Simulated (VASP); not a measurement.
## Which magnetic order does MnAs take?

Is MnAs a ferromagnet or an antiferromagnet at this level? The start is a cell from a database of measured crystal structures.

Main program and level: VASP 6.6.1; LDA, DFT+U (Mn d 3 eV), spin-polarised, from parallel moments; plane waves and PAW (As, Mn), in the first sound run; inputs show where later runs differ.

The database entry behind the starting cell differs from later determinations by our own check (0.1 to 0.3 % short, probably kX units), so it need not match the best structure at ambient conditions.

### 1. Set-up

It takes space group P6_3/mmc (No. 194, hexagonal). The conventional cell has a = 3.710 Å, b = 3.710 Å, c = 5.691 Å, α = 90.00°, β = 90.00°, γ = 120.00°. Nearest to As lie 6 Mn at 2.57 Å. Nearest to Mn lie 6 As at 2.57 Å and 2 Mn at 2.85 Å. Farther neighbours are not listed.

### 2. Magnetic order, start order fm, signs ++++

Each run starts from other signs of the moments at the same geometry and cutoff; gentle mixing helps it keep them. Any wave vector in a name is a fraction of the reciprocal vectors of the first cell as typed.

INCAR

```
SYSTEM = MnAs
PREC = Accurate
ENCUT = 350
EDIFF = 1E-06
NELM = 150
ISMEAR = 0
SIGMA = 0.05
LREAL = .FALSE.
ALGO = Normal
GGA = CA
NBANDS = 38
ISPIN = 2
MAGMOM = 0 0 0 0 4 4 4 4
LDAU = .TRUE.
LDAUTYPE = 2
LDAUL = -1 2
LDAUU = 0 3
LDAUJ = 0 0
LDAUPRINT = 1
LASPH = .TRUE.
LMAXMIX = 4
LORBIT = 11
LWAVE = .FALSE.
LCHARG = .TRUE.
AMIX = 0.2
BMIX = 1E-04
AMIX_MAG = 0.8
BMIX_MAG = 1E-04
```

POSCAR

```
MnAs
1.0
    7.4200000000      0.0000000000      0.0000000000
   -1.8550000000      3.2129542480      0.0000000000
    0.0000000000      0.0000000000      5.6910000000
As Mn
4 4
Direct
    0.3333333334      0.3333333333      0.7500000000
    0.8333333333      0.3333333333      0.7500000000
    0.1666666666      0.6666666667      0.2500000000
    0.6666666666      0.6666666667      0.2500000000
    0.0000000000      0.0000000000      0.5000000000
    0.5000000000      0.0000000000      0.5000000000
    0.0000000000      0.0000000000      0.0000000000
    0.5000000000      0.0000000000      0.0000000000
```

KPOINTS

```
Automatic mesh
0
Gamma
5 5 3
0 0 0
```

The projector-augmented-wave data sets are As and Mn (LDA family, release 64).

Started as:

```
$ mpirun -np 1 vasp_std
```

What it wrote:

```text
[banner, memory and clock lines left out]
running    1 mpi-ranks, on    1 nodes
 distrk:  each k-point on    1 cores,    1 groups
 distr:  one band on    1 cores,    1 groups

 POSCAR found type information on POSCAR AsMn
 POSCAR found :  2 types and       8 ions
 LDA part: xc-table for (Slater(with rela. corr.)+CA(PZ))
 , standard interpolation
 POSCAR, INCAR and KPOINTS ok, starting setup
 FFT: planning ... GRIDC
 FFT: planning ... GRID_SOFT
 FFT: planning ... GRID
 WAVECAR not read
 entering main loop
       N       E                     dE             d eps       ncg     rms          rms(c)
DAV:   1     0.352636286463E+03    0.35264E+03   -0.14193E+04  2736   0.976E+02
DAV:   2    -0.181534085234E+02   -0.37079E+03   -0.35338E+03  2736   0.308E+02
DAV:   3    -0.567079839296E+02   -0.38555E+02   -0.35473E+02  4196   0.113E+02
DAV:   4    -0.584804147641E+02   -0.17724E+01   -0.17504E+01  4376   0.307E+01
DAV:   5    -0.585016319186E+02   -0.21217E-01   -0.21186E-01  4302   0.389E+00    0.220E+01
DAV:   6    -0.537771385048E+02    0.47245E+01   -0.20579E+01  4240   0.608E+01    0.162E+01
DAV:   7    -0.541431935289E+02   -0.36606E+00   -0.13114E+00  3850   0.790E+00    0.116E+01
DAV:   8    -0.541438089596E+02   -0.61543E-03   -0.11867E-01  4318   0.337E+00    0.771E+00
DAV:   9    -0.540833426418E+02    0.60466E-01   -0.60384E-02  4286   0.242E+00    0.218E+00
DAV:  10    -0.540890969288E+02   -0.57543E-02   -0.27236E-02  3890   0.209E+00    0.346E-01
DAV:  11    -0.540896599175E+02   -0.56299E-03   -0.26488E-03  4128   0.496E-01    0.176E-01
DAV:  12    -0.540896569480E+02    0.29695E-05   -0.62362E-04  4174   0.165E-01    0.913E-02
DAV:  13    -0.540896704375E+02   -0.13489E-04   -0.81433E-05  4086   0.103E-01    0.491E-02
DAV:  14    -0.540896838480E+02   -0.13411E-04   -0.17423E-05  4212   0.577E-02    0.193E-02
DAV:  15    -0.540896821425E+02    0.17055E-05   -0.87519E-06  3222   0.174E-02    0.876E-03
DAV:  16    -0.540896821173E+02    0.25208E-07   -0.16424E-06  2246   0.179E-02
   1 F= -.54089682E+02 E0= -.54088618E+02  d E =-.212839E-02  mag=    14.8815
```

Run time: 71 s. Hardware: 1 MPI rank of AMD EPYC 9R45, shared host; peak memory 0.19 GiB.

Lines that name or quote the potential files are left out of all logs, and their timing lines are given in words.

Parts of OUTCAR (step 2):

```text
ion  position               nearest neighbor table
   1  0.333  0.333  0.750-   6 2.57   8 2.57   6 2.57   8 2.57   7 2.57   5 2.57
   2  0.833  0.333  0.750-   6 2.57   8 2.57   5 2.57   7 2.57   7 2.57   5 2.57
   3  0.167  0.667  0.250-   5 2.57   7 2.57   5 2.57   7 2.57   6 2.57   8 2.57
   4  0.667  0.667  0.250-   6 2.57   8 2.57   6 2.57   8 2.57   7 2.57   5 2.57
   5  0.000  0.000  0.500-   3 2.57   3 2.57   2 2.57   2 2.57   4 2.57   1 2.57   7 2.85   7 2.85

  LATTYP: Found a simple orthorhombic cell.
 ALAT       =     3.7100000000
 B/A-ratio  =     1.5339622642
 C/A-ratio  =     1.7320508076

 Subroutine GETGRP returns: Found  8 space group operations
 (whereof  4 operations were pure point group operations)

The static configuration has the point symmetry C_2h.
 The point group associated with its full space group is D_2h.

 Found     18 irreducible k-points:

   k-points           NKPTS =     18   k-points in BZ     NKDIM =     18   number of bands    NBANDS=     38

   dimension x,y,z NGX =    48 NGY =   24 NGZ =   36
   dimension x,y,z NGXF=    96 NGYF=   48 NGZF=   72

   ENCUT  =  350.0 eV  25.72 Ry    5.07 a.u.  11.32  5.66  8.68*2*pi/ulx,y,z

   NELECT =      48.0000    total number of electrons

 k-points in reciprocal lattice and weights: Automatic mesh
   0.00000000  0.00000000  0.00000000       0.013
   0.20000000  0.00000000  0.00000000       0.027
   0.40000000  0.00000000  0.00000000       0.027
   0.00000000  0.20000000  0.00000000       0.053
   0.20000000  0.20000000  0.00000000       0.053
  -0.20000000  0.20000000  0.00000000       0.027
   0.00000000  0.40000000  0.00000000       0.053
   0.40000000  0.40000000  0.00000000       0.053
  -0.40000000  0.40000000  0.00000000       0.027
[...]
0.40000000  0.40000000  0.33333333       0.107
  -0.40000000  0.40000000  0.33333333       0.053

atom =   5  type =  2  l = 2

 onsite density matrix

spin component  1

  0.8887 -0.0002 -0.0006 -0.0310 -0.0006
 -0.0002  0.8585  0.0000  0.0001 -0.0309
 -0.0006  0.0000  0.9066  0.0001 -0.0003
 -0.0310  0.0001  0.0001  0.8587 -0.0002
 -0.0006 -0.0309 -0.0003 -0.0002  0.8894

spin component  2

  0.1012 -0.0007 -0.0001  0.0642 -0.0004
 -0.0007  0.1434 -0.0007 -0.0002  0.0650
 -0.0001 -0.0007  0.1359 -0.0012 -0.0000
  0.0642 -0.0002 -0.0012  0.1431 -0.0007
 -0.0004  0.0650 -0.0000 -0.0007  0.1016

 occupancies and eigenvectors

  o =  0.0540  v =  0.0000  0.0000  0.0000  0.0000  0.0000 -0.4037 -0.5109  0.0000  0.2950  0.6993      0.0000  0.0000  0.0000  0.0000  0.0000  0.0000  0.0000  0.0000  0.0000  0.0000
  o =  0.0548  v =  0.0000  0.0000  0.0000  0.0000  0.0000  0.7016 -0.2931 -0.0088 -0.5076  0.4051      0.0000  0.0000  0.0000  0.0000  0.0000  0.0000  0.0000  0.0000  0.0000  0.0000
  o =  0.1358  v =  0.0000  0.0000  0.0000  0.0000  0.0000 -0.0171 -0.0062 -0.9997 -0.0107 -0.0099      0.0000  0.0000  0.0000  0.0000  0.0000  0.0000  0.0000  0.0000  0.0000  0.0000
  o =  0.1892  v =  0.0000  0.0000  0.0000  0.0000  0.0000 -0.5074 -0.4050  0.0215 -0.7016 -0.2930      0.0000  0.0000  0.0000  0.0000  0.0000  0.0000  0.0000  0.0000  0.0000  0.0000
  o =  0.1913  v =  0.0000  0.0000  0.0000  0.0000  0.0000 -0.2950  0.6993 -0.0000 -0.4037  0.5109      0.0000  0.0000  0.0000  0.0000  0.0000  0.0000  0.0000  0.0000  0.0000  0.0000
  o =  0.8391  v =  0.4625  0.4227  0.0043  0.7321  0.2670  0.0000  0.0000  0.0000  0.0000  0.0000      0.0000  0.0000  0.0000  0.0000  0.0000  0.0000  0.0000  0.0000  0.0000  0.0000
  o =  0.8396  v = -0.2613  0.7383  0.0000 -0.4263  0.4526  0.0000  0.0000  0.0000  0.0000  0.0000      0.0000  0.0000  0.0000  0.0000  0.0000  0.0000  0.0000  0.0000  0.0000  0.0000
  o =  0.9064  v =  0.2559 -0.0958  0.9359 -0.1659  0.1478  0.0000  0.0000  0.0000  0.0000  0.0000      0.0000  0.0000  0.0000  0.0000  0.0000  0.0000  0.0000  0.0000  0.0000  0.0000
  o =  0.9082  v =  0.6860 -0.2493 -0.3521 -0.4318  0.3960  0.0000  0.0000  0.0000  0.0000  0.0000      0.0000  0.0000  0.0000  0.0000  0.0000  0.0000  0.0000  0.0000  0.0000  0.0000
  o =  0.9086  v =  0.4263  0.4526  0.0000 -0.2613 -0.7383  0.0000  0.0000  0.0000  0.0000  0.0000      0.0000  0.0000  0.0000  0.0000  0.0000  0.0000  0.0000  0.0000  0.0000  0.0000

atom =   6  type =  2  l = 2

 onsite density matrix

spin component  1

spin component  2

 occupancies and eigenvectors

atom =   7  type =  2  l = 2

 onsite density matrix

spin component  1

  0.8887  0.0002 -0.0006  0.0310 -0.0006
  0.0002  0.8585 -0.0000  0.0001  0.0309
 -0.0006 -0.0000  0.9066 -0.0001 -0.0003
  0.0310  0.0001 -0.0001  0.8587  0.0002
 -0.0006  0.0309 -0.0003  0.0002  0.8894

spin component  2

  0.1012  0.0007 -0.0001 -0.0642 -0.0004
  0.0007  0.1434  0.0007 -0.0002 -0.0650
 -0.0001  0.0007  0.1359  0.0012 -0.0000
 -0.0642 -0.0002  0.0012  0.1431  0.0007
 -0.0004 -0.0650 -0.0000  0.0007  0.1016

 occupancies and eigenvectors

  o =  0.0540  v =  0.0000  0.0000  0.0000  0.0000  0.0000 -0.4037  0.5109  0.0000 -0.2950  0.6993      0.0000  0.0000  0.0000  0.0000  0.0000  0.0000  0.0000  0.0000  0.0000  0.0000
  o =  0.0548  v =  0.0000  0.0000  0.0000  0.0000  0.0000  0.7016  0.2931 -0.0088  0.5076  0.4051      0.0000  0.0000  0.0000  0.0000  0.0000  0.0000  0.0000  0.0000  0.0000  0.0000
  o =  0.1358  v =  0.0000  0.0000  0.0000  0.0000  0.0000 -0.0171  0.0062 -0.9997  0.0107 -0.0099      0.0000  0.0000  0.0000  0.0000  0.0000  0.0000  0.0000  0.0000  0.0000  0.0000
  o =  0.1892  v =  0.0000  0.0000  0.0000  0.0000  0.0000 -0.5074  0.4050  0.0215  0.7016 -0.2930      0.0000  0.0000  0.0000  0.0000  0.0000  0.0000  0.0000  0.0000  0.0000  0.0000
  o =  0.1913  v =  0.0000  0.0000  0.0000  0.0000  0.0000 -0.2950 -0.6993 -0.0000  0.4037  0.5109      0.0000  0.0000  0.0000  0.0000  0.0000  0.0000  0.0000  0.0000  0.0000  0.0000
  o =  0.8391  v =  0.4625 -0.4227  0.0043 -0.7321  0.2670  0.0000  0.0000  0.0000  0.0000  0.0000      0.0000  0.0000  0.0000  0.0000  0.0000  0.0000  0.0000  0.0000  0.0000  0.0000
  o =  0.8396  v = -0.2613 -0.7383  0.0000  0.4263  0.4526  0.0000  0.0000  0.0000  0.0000  0.0000      0.0000  0.0000  0.0000  0.0000  0.0000  0.0000  0.0000  0.0000  0.0000  0.0000
  o =  0.9064  v =  0.2559  0.0958  0.9359  0.1659  0.1478  0.0000  0.0000  0.0000  0.0000  0.0000      0.0000  0.0000  0.0000  0.0000  0.0000  0.0000  0.0000  0.0000  0.0000  0.0000
  o =  0.9082  v =  0.6860  0.2493 -0.3521  0.4318  0.3960  0.0000  0.0000  0.0000  0.0000  0.0000      0.0000  0.0000  0.0000  0.0000  0.0000  0.0000  0.0000  0.0000  0.0000  0.0000
  o =  0.9086  v =  0.4263 -0.4526  0.0000  0.2613 -0.7383  0.0000  0.0000  0.0000  0.0000  0.0000      0.0000  0.0000  0.0000  0.0000  0.0000  0.0000  0.0000  0.0000  0.0000  0.0000

atom =   8  type =  2  l = 2

 onsite density matrix

spin component  1

spin component  2

 occupancies and eigenvectors

 average (electrostatic) potential at core
       1 -52.1170       2 -52.1170       3 -52.1170       4 -52.1170       5 -44.8228
       6 -44.8228       7 -44.8228       8 -44.8228

 E-fermi :   5.8324

 spin component 1
 k-point     1 :       0.0000    0.0000    0.0000
  band No.  band energies     occupation
    ...
     25       2.4992      1.00000
     26       2.6505      1.00000
     27       3.6361      1.00000
     28       3.8218      1.00000
     29       4.0710      1.00000
     30       6.0957      0.00000
     31       6.2908      0.00000
     32       6.2912      0.00000
     33       7.2477      0.00000
     34       8.0907      0.00000
    ...

 k-point     2 :       0.2000    0.0000    0.0000
  band No.  band energies     occupation
    ...
     26       3.2164      1.00000
     27       3.8026      1.00000
     28       3.9196      1.00000
     29       4.3463      1.00000
     30       5.4196      1.00000
     31       5.9961      0.00000
     32       6.4312      0.00000
     33       7.2799      0.00000
     34       7.3468      0.00000
     35       8.1337      0.00000
    ...

 k-point     3 :       0.4000    0.0000    0.0000
  band No.  band energies     occupation
    ...
     27       3.7364      1.00000
     28       4.0237      1.00000
     29       4.5604      1.00000
     30       5.1063      1.00000
     31       5.3192      1.00000
     32       6.1517      0.00000
     33       7.1223      0.00000
     34       7.4531      0.00000
     35       8.2273      0.00000
     36       8.3236      0.00000
    ...

 k-point     4 :       0.0000    0.2000    0.0000
  band No.  band energies     occupation
    ...
     27       3.5766      1.00000
     28       3.7364      1.00000
     29       4.0232      1.00000
     30       5.3095      1.00000
     31       5.3194      1.00000
     32       6.1288      0.00000
     33       6.1528      0.00000
     34       6.2486      0.00000
     35       7.4531      0.00000
     36       8.2265      0.00000
    ...

 k-point     5 :       0.2000    0.2000    0.0000
  band No.  band energies     occupation
    ...
     26       3.3517      1.00000
     27       3.4783      1.00000
     28       3.6036      1.00000
     29       3.6728      1.00000
     30       4.3303      1.00000
     31       6.2135      0.00000
     32       6.2147      0.00000
     33       6.3728      0.00000
     34       6.8994      0.00000
     35       7.3418      0.00000
    ...

 k-point     6 :      -0.2000    0.2000    0.0000
  band No.  band energies     occupation
    ...
     28       3.7628      1.00000
     29       4.4507      1.00000
     30       4.9060      1.00000
     31       5.1877      1.00000
     32       5.6670      1.00000
     33       6.2114      0.00000
     34       7.1394      0.00000
     35       7.4531      0.00000
     36       7.5663      0.00000
     37       8.8966      0.00000
    ...

  Total       -1.2208208     -1.2338186     -1.5003025      0.0112564      0.0000000      0.0000000
  in kB      -14.4166869    -14.5701783    -17.7170895      0.1329275      0.0000000      0.0000000
  external PRESSURE =     -15.5679849 kB  Pullay stress =       0.0000000 kB

  energy-cutoff  :      350.00
  volume of cell :      135.67
      direct lattice vectors                 reciprocal lattice vectors
     7.420000000  0.000000000  0.000000000     0.134770889  0.077810009  0.000000000
    -1.855000000  3.212954248  0.000000000     0.000000000  0.311240037  0.000000000
     0.000000000  0.000000000  5.691000000     0.000000000  0.000000000  0.175716043

 POSITION                                       TOTAL-FORCE (eV/Angst)
 -----------------------------------------------------------------------------------
      1.85500      1.07098      4.26825        -0.038408     -0.022175     -0.000000
      5.56500      1.07098      4.26825        -0.038408     -0.022175     -0.000000
     -0.00000      2.14197      1.42275         0.038408      0.022175      0.000000
      3.71000      2.14197      1.42275         0.038408      0.022175      0.000000
      0.00000      0.00000      2.84550         0.000000      0.000000     -0.000000
      3.71000      0.00000      2.84550         0.000000      0.000000      0.000000
      0.00000      0.00000      0.00000         0.000000      0.000000     -0.000000
      3.71000      0.00000      0.00000         0.000000      0.000000      0.000000
 -----------------------------------------------------------------------------------
    total drift:                                0.000000     -0.000000     -0.000000

  FREE ENERGIE OF THE ION-ELECTRON SYSTEM (eV)
  ---------------------------------------------------
  free  energy   TOTEN  =       -54.0896821173 eV

  energy  without entropy=      -54.0875537314  energy(sigma->0) =      -54.08861792

 total charge
# of ion       s       p       d       tot
------------------------------------------
    1        1.245   1.547   0.042   2.834
    2        1.245   1.547   0.042   2.834
    3        1.245   1.547   0.042   2.834
    4        1.245   1.547   0.042   2.834
    5        0.298   0.318   5.004   5.620
    6        0.298   0.318   5.004   5.620
    7        0.298   0.318   5.004   5.620
    8        0.298   0.318   5.004   5.620
--------------------------------------------------
tot          6.172   7.459  20.186  33.817

 magnetization (x)
# of ion       s       p       d       tot
------------------------------------------
    1        0.018  -0.183   0.009  -0.157
    2        0.018  -0.183   0.009  -0.157
    3        0.018  -0.183   0.009  -0.157
    4        0.018  -0.183   0.009  -0.157
    5        0.033   0.024   3.769   3.826
    6        0.033   0.024   3.769   3.826
    7        0.033   0.024   3.769   3.826
    8        0.033   0.024   3.769   3.826
--------------------------------------------------
tot          0.203  -0.638  15.110  14.674

[... 6 further parts left out ...]
```

The magnetic state follows from one typed start and may not be the lowest. The k-mesh is coarse for a metal. A U on the itinerant d states of such a compound is hard to justify; it moves the bands at the Fermi level and favours large moments. The data set Mn keeps the semicore shell frozen, which is cheaper and a little less accurate.

This step gave:

```
electronic steps                                  : 16
electrons                                         : 48
free energy (TOTEN)                               : -54.0897 eV
energy at zero smearing                           : -54.0886 eV
Fermi energy                                      : 5.832 eV
moment of the cell, from the last line of the log : 14.88 μB
metallic                                          : yes
```

Spin moment in the PAW sphere by atom:

```
atom  spin moment in the PAW sphere (μB)
 As1                               -0.16
 As2                               -0.16
 As3                               -0.16
 As4                               -0.16
 Mn5                                3.83
 Mn6                                3.83
 Mn7                                3.83
 Mn8                                3.83
```

Spin density in the ac plane at fractional y = 0.000, with atoms of Mn within 0.2 Å of it.

Ten even steps from '_' (0.0 e/Å³) to '@' (4.6 e/Å³), each cell a mean:
```
##--______________--##**::____________..++
::..______________..::..________________..
__________________________________________
__________________________________________
__________________________________________
..__________________..____________________
++::______________::++==..____________..==
@@++..__________..==@@##::____________::##
##==______________--##**::____________..++
::..______________..::::________________..
__________________________________________
__________________________________________
__________________________________________
..__________________..____________________
++::______________::++==..____________..--
@@++..__________..==@@##::____________::##
```
Columns run along a (7.4 Å), rows up along c (5.7 Å). Atoms in or near the plane, at fractional coordinates: Mn at (0.00, 0.50), Mn at (0.50, 0.50), Mn at (0.00, 0.00), Mn at (0.50, 0.00).

Valence density in the ac plane at fractional y = 0.000, with atoms of Mn within 0.2 Å of it. It is the smooth field of the valence electrons, not physical close to the nuclei.

Ten even steps from '_' (0.1 e/Å³) to '@' (5.7 e/Å³), each cell a mean:
```
##--______________--##**::____________..++
::..______________..::..________________..
__________________________________________
__________________________________________
__________________________________________
..__________________..____________________
++::______________::++==..____________..==
@@++..____________==@@##::____________::##
##--______________--##**::____________..++
::..______________..::..________________..
__________________________________________
__________________________________________
__________________________________________
..__________________..____________________
++::______________::++==..____________..--
@@++..____________==@@##::____________::##
```
Columns run along a (7.4 Å), rows up along c (5.7 Å). Atoms in or near the plane, at fractional coordinates: Mn at (0.00, 0.50), Mn at (0.50, 0.50), Mn at (0.00, 0.00), Mn at (0.50, 0.00).

The largest moment at the end is 3.83 μB, and the moments of the cell sum to 14.88 μB.

(Continued in part 2 of 4.)

[Lines on the potential files, build, host, timing and source positions are cut from VASP's logs without a mark.]

[Logs are printed without paths, hosts, clocks, repeated set-up lines and the standing remarks that a program may print on its own settings, such as how far it seeks lower states.]

[Hosts, paths, dates, database ids (printed as entryN), source tags and the programs' standing remarks are cut or masked in the printed files.]

[Runs that stopped without an error message from VASP are left out.]

[In band tables of VASP the shares of atoms and orbitals are scaled to a sum of 1 inside the atoms' spheres.]
